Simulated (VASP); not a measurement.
# Relaxed cell of ScS: a test of cutoff and mesh, part 2 of 2

Aim: test the relaxed volume of ScS against cutoff and mesh. The starting structure is a measured crystal structure from the Crystallography Open Database.

VASP 6.6.1.

Results so far: reference 17.09 Å³ an atom; a cutoff of 260 eV 16.94 Å³ an atom; a 5×5×5 mesh 17.12 Å³ an atom.

The database entry behind the starting cell differs from later determinations by our own check (about 0.5 % short, Sc-poor sample), so it need not match the best structure at ambient conditions.

### 5. Relaxation with a cutoff of 600 eV

Level of this step: PBEsol; plane waves and PAW (Sc_sv, S) (VASP).

Against step 2 the input has ENCUT = 600.

Input file INCAR:

```
SYSTEM = ScS
PREC = Accurate
ENCUT = 600
EDIFF = 1E-06
NELM = 100
ISMEAR = 1
SIGMA = 0.1
LREAL = .FALSE.
ALGO = Normal
GGA = PS
NBANDS = 14
LORBIT = 11
LWAVE = .FALSE.
LCHARG = .FALSE.
KPAR = 2
IBRION = 2
NSW = 50
ISIF = 3
EDIFFG = -0.01
```

Input file POSCAR:

```
ScS
1.0
    0.0000000000      2.5830000000      2.5830000000
    2.5830000000      0.0000000000      2.5830000000
    2.5830000000      2.5830000000      0.0000000000
Sc S
1 1
Direct
    0.5000000000      0.5000000000      0.5000000000
    0.0000000000      0.0000000000      0.0000000000
```

Input file KPOINTS:

```
Automatic mesh
0
Gamma
10 10 10
0 0 0
```

The projector-augmented-wave data sets are Sc_sv and S (PBE family, release 64).

On the command line:

```sh
$ mpirun -np 2 vasp_std
```

Output:

```text
[... set-up lines as in an earlier step ...]
 entering main loop
       N       E                     dE             d eps       ncg     rms          rms(c)
DAV:   1     0.170625629271E+03    0.17063E+03   -0.90465E+03  1316   0.136E+03
DAV:   2    -0.552196782753E+01   -0.17615E+03   -0.16968E+03  1338   0.398E+02
DAV:   3    -0.161301567738E+02   -0.10608E+02   -0.10383E+02  2134   0.970E+01
DAV:   4    -0.163751714186E+02   -0.24501E+00   -0.24468E+00  1608   0.125E+01
[...]
DAV:  11    -0.149656103532E+02    0.18460E-04   -0.10252E-04  2072   0.144E-01    0.257E-02
DAV:  12    -0.149656093198E+02    0.10334E-05   -0.74317E-06  2026   0.350E-02    0.135E-02
DAV:  13    -0.149656090259E+02    0.29382E-06   -0.69179E-07   856   0.145E-02
   1 F= -.14965609E+02 E0= -.14965824E+02  d E =-.149656E+02
[...]
N       E                     dE             d eps       ncg     rms          rms(c)
DAV:   1    -0.149861790030E+02   -0.20570E-01   -0.57759E-01  1574   0.107E+01    0.114E+00
[...]
DAV:   4    -0.149659646998E+02    0.89617E-04   -0.23895E-04  1562   0.150E-01    0.101E-01
DAV:   5    -0.149659620835E+02    0.26163E-05   -0.25550E-05  1746   0.590E-02    0.135E-02
DAV:   6    -0.149659621637E+02   -0.80189E-07   -0.15090E-06  1212   0.101E-02
   2 F= -.14965962E+02 E0= -.14966165E+02  d E =-.353138E-03
 trial-energy change:   -0.000353  1 .order   -0.000369   -0.002392    0.001653
 step:   0.5855(harm=  0.5913)  dis= 0.00000  next Energy=   -14.966306 (dE=-0.697E-03)
[...]
N       E                     dE             d eps       ncg     rms          rms(c)
DAV:   1    -0.149698005650E+02   -0.38385E-02   -0.10008E-01  1580   0.447E+00    0.473E-01
DAV:   2    -0.149667873058E+02    0.30133E-02   -0.70225E-03  1610   0.125E+00    0.152E-01
DAV:   3    -0.149663377042E+02    0.44960E-03   -0.12428E-03  2078   0.369E-01    0.453E-02
DAV:   4    -0.149663174122E+02    0.20292E-04   -0.44893E-05  1622   0.658E-02    0.413E-02
DAV:   5    -0.149663116770E+02    0.57352E-05   -0.39026E-06  1612   0.225E-02    0.611E-03
DAV:   6    -0.149663113167E+02    0.36027E-06   -0.34301E-07   736   0.498E-03
   3 F= -.14966311E+02 E0= -.14966519E+02  d E =-.702291E-03
[...]
reached required accuracy - stopping structural energy minimisation
```

Elapsed: 36 s, on 2 MPI ranks of AMD EPYC 7R43, shared host; peak memory 0.32 GiB; 70 s of CPU time.

From OUTCAR (step 5):

```text
  Total        0.0010624      0.0010624      0.0010624      0.0000000      0.0000000     -0.0000000
  in kB        0.0497673      0.0497673      0.0497673      0.0000000      0.0000000     -0.0000000
  external PRESSURE =       0.0497673 kB  Pullay stress =       0.0000000 kB

 POSITION                                       TOTAL-FORCE (eV/Angst)
 -----------------------------------------------------------------------------------
      2.57637      2.57637      2.57637        -0.000000      0.000000     -0.000000
      0.00000      0.00000      0.00000         0.000000     -0.000000      0.000000
 -----------------------------------------------------------------------------------
    total drift:                                0.000000      0.000000      0.000000

  FREE ENERGIE OF THE ION-ELECTRON SYSTEM (eV)
  ---------------------------------------------------
  free  energy   TOTEN  =       -14.9663113167 eV

  energy  without entropy=      -14.9669353030  energy(sigma->0) =      -14.96651931

[... 2 parts as in an earlier step ...]

[... 2 further parts left out ...]
[key lines of the parts left out:]
E-fermi :   7.7845
```

With a cutoff of 600 eV the cell ends at 17.101 Å³ an atom, +0.07 % from the reference.

### 6. Relaxation with a 14×14×14 mesh

Against step 2 the input has a 14×14×14 mesh.

INCAR, as its differences from that of step 5:

```diff
@@ -2,3 +2,3 @@
 PREC = Accurate
-ENCUT = 600
+ENCUT = 450
 EDIFF = 1E-06
```

POSCAR is that of step 5.

Input file KPOINTS:

```
Automatic mesh
0
Gamma
14 14 14
0 0 0
```

On the command line:

```sh
$ mpirun -np 2 vasp_std
```

Output:

```text
[... set-up lines as in an earlier step ...]
 entering main loop
       N       E                     dE             d eps       ncg     rms          rms(c)
DAV:   1     0.146956149626E+03    0.14696E+03   -0.76320E+03  2952   0.107E+03
DAV:   2    -0.742558036439E+01   -0.15438E+03   -0.14883E+03  2982   0.365E+02
DAV:   3    -0.161844571201E+02   -0.87589E+01   -0.84951E+01  4550   0.861E+01
DAV:   4    -0.163784492251E+02   -0.19399E+00   -0.19342E+00  3658   0.114E+01
[...]
DAV:  11    -0.149620349130E+02    0.39629E-04   -0.21409E-04  4592   0.208E-01    0.231E-02
DAV:  12    -0.149620328569E+02    0.20561E-05   -0.16539E-05  4488   0.542E-02    0.151E-02
DAV:  13    -0.149620324352E+02    0.42173E-06   -0.13320E-06  2716   0.184E-02
   1 F= -.14962032E+02 E0= -.14961418E+02  d E =-.149620E+02
[...]
N       E                     dE             d eps       ncg     rms          rms(c)
DAV:   1    -0.149826703946E+02   -0.20638E-01   -0.57800E-01  3428   0.106E+01    0.114E+00
[...]
DAV:   4    -0.149624054872E+02    0.96226E-04   -0.25953E-04  3606   0.157E-01    0.103E-01
DAV:   5    -0.149624024400E+02    0.30472E-05   -0.24143E-05  3732   0.548E-02    0.132E-02
DAV:   6    -0.149624024959E+02   -0.55858E-07   -0.19519E-06  3114   0.107E-02
   2 F= -.14962402E+02 E0= -.14961797E+02  d E =-.370061E-03
 trial-energy change:   -0.000370  1 .order   -0.000375   -0.002393    0.001643
 step:   0.5911(harm=  0.5929)  dis= 0.00000  next Energy=   -14.962739 (dE=-0.706E-03)
[...]
N       E                     dE             d eps       ncg     rms          rms(c)
DAV:   1    -0.149661447303E+02   -0.37423E-02   -0.97336E-02  3428   0.437E+00    0.466E-01
DAV:   2    -0.149632053398E+02    0.29394E-02   -0.68862E-03  3560   0.123E+00    0.149E-01
DAV:   3    -0.149627703613E+02    0.43498E-03   -0.11805E-03  4588   0.352E-01    0.443E-02
DAV:   4    -0.149627496632E+02    0.20698E-04   -0.47477E-05  3798   0.679E-02    0.414E-02
DAV:   5    -0.149627441951E+02    0.54681E-05   -0.35608E-06  3454   0.206E-02    0.650E-03
DAV:   6    -0.149627437177E+02    0.47740E-06   -0.40980E-07  1636   0.545E-03
   3 F= -.14962744E+02 E0= -.14962134E+02  d E =-.711282E-03
[...]
reached required accuracy - stopping structural energy minimisation
```

Run time: 60 s. Hardware: 2 MPI ranks; peak memory 0.31 GiB.

OUTCAR, selected parts (step 6):

```text
  Total        0.0011000      0.0011000      0.0011000     -0.0000000     -0.0000000      0.0000000
  in kB        0.0515317      0.0515317      0.0515317     -0.0000000     -0.0000000      0.0000000
  external PRESSURE =       0.0515317 kB  Pullay stress =       0.0000000 kB

 POSITION                                       TOTAL-FORCE (eV/Angst)
 -----------------------------------------------------------------------------------
      2.57630      2.57630      2.57630         0.000000     -0.000000      0.000000
      0.00000      0.00000      0.00000        -0.000000      0.000000     -0.000000
 -----------------------------------------------------------------------------------
    total drift:                                0.000000      0.000000      0.000000

  FREE ENERGIE OF THE ION-ELECTRON SYSTEM (eV)
  ---------------------------------------------------
  free  energy   TOTEN  =       -14.9627437177 eV

  energy  without entropy=      -14.9609156469  energy(sigma->0) =      -14.96213436

[... 1 part as in an earlier step ...]

[... 3 further parts left out ...]
[key lines of the parts left out:]
E-fermi :   7.7451
```

With a 14×14×14 mesh the cell ends at 17.100 Å³ an atom, +0.06 % from the reference.

### 7. All runs side by side

```
               run  volume (Å³/atom)  change (%)  pressure left (GPa)  core minutes
         reference             17.09           -                 0.01         0.933
a cutoff of 260 eV            16.938       -0.89                 0.01         0.413
      a 5×5×5 mesh            17.118        0.17                  0.0           0.3
a cutoff of 600 eV            17.101        0.07                  0.0           1.2
   a 14×14×14 mesh              17.1        0.06                 0.01           2.0
```

Core minutes are wall time times ranks, summed over the relaxations behind a row (those for a bulk modulus apart), on shared hosts.

### 8. Results

- volume of the reference: 17.09 Å³/atom
- volume against the reference, a cutoff of 260 eV: -0.89 %
- volume against the reference, a 5×5×5 mesh: +0.17 %
- volume against the reference, a cutoff of 600 eV: +0.07 %
- volume against the reference, a 14×14×14 mesh: +0.06 %

The volume moves most with a cutoff of 260 eV: -0.89 % against the reference (450 eV, 10×10×10 mesh). On finer settings it changes by +0.07 % with a cutoff of 600 eV and +0.06 % with a 14×14×14 mesh. A cell that shrinks at the lower cutoff is the usual mark of Pulay stress, the error that a plane-wave basis makes when it is kept while the volume changes. Further runs on this material are not shown.

[Lines on the potential files, build, host, timing and source positions are cut from VASP's logs without a mark.]

[Logs are printed without paths, hosts, clocks, repeated set-up lines and the standing remarks that a program may print on its own settings, such as how far it seeks lower states.]

[Hosts, paths, dates, database ids (printed as entryN), source tags and the programs' standing remarks are cut or masked in the printed files.]
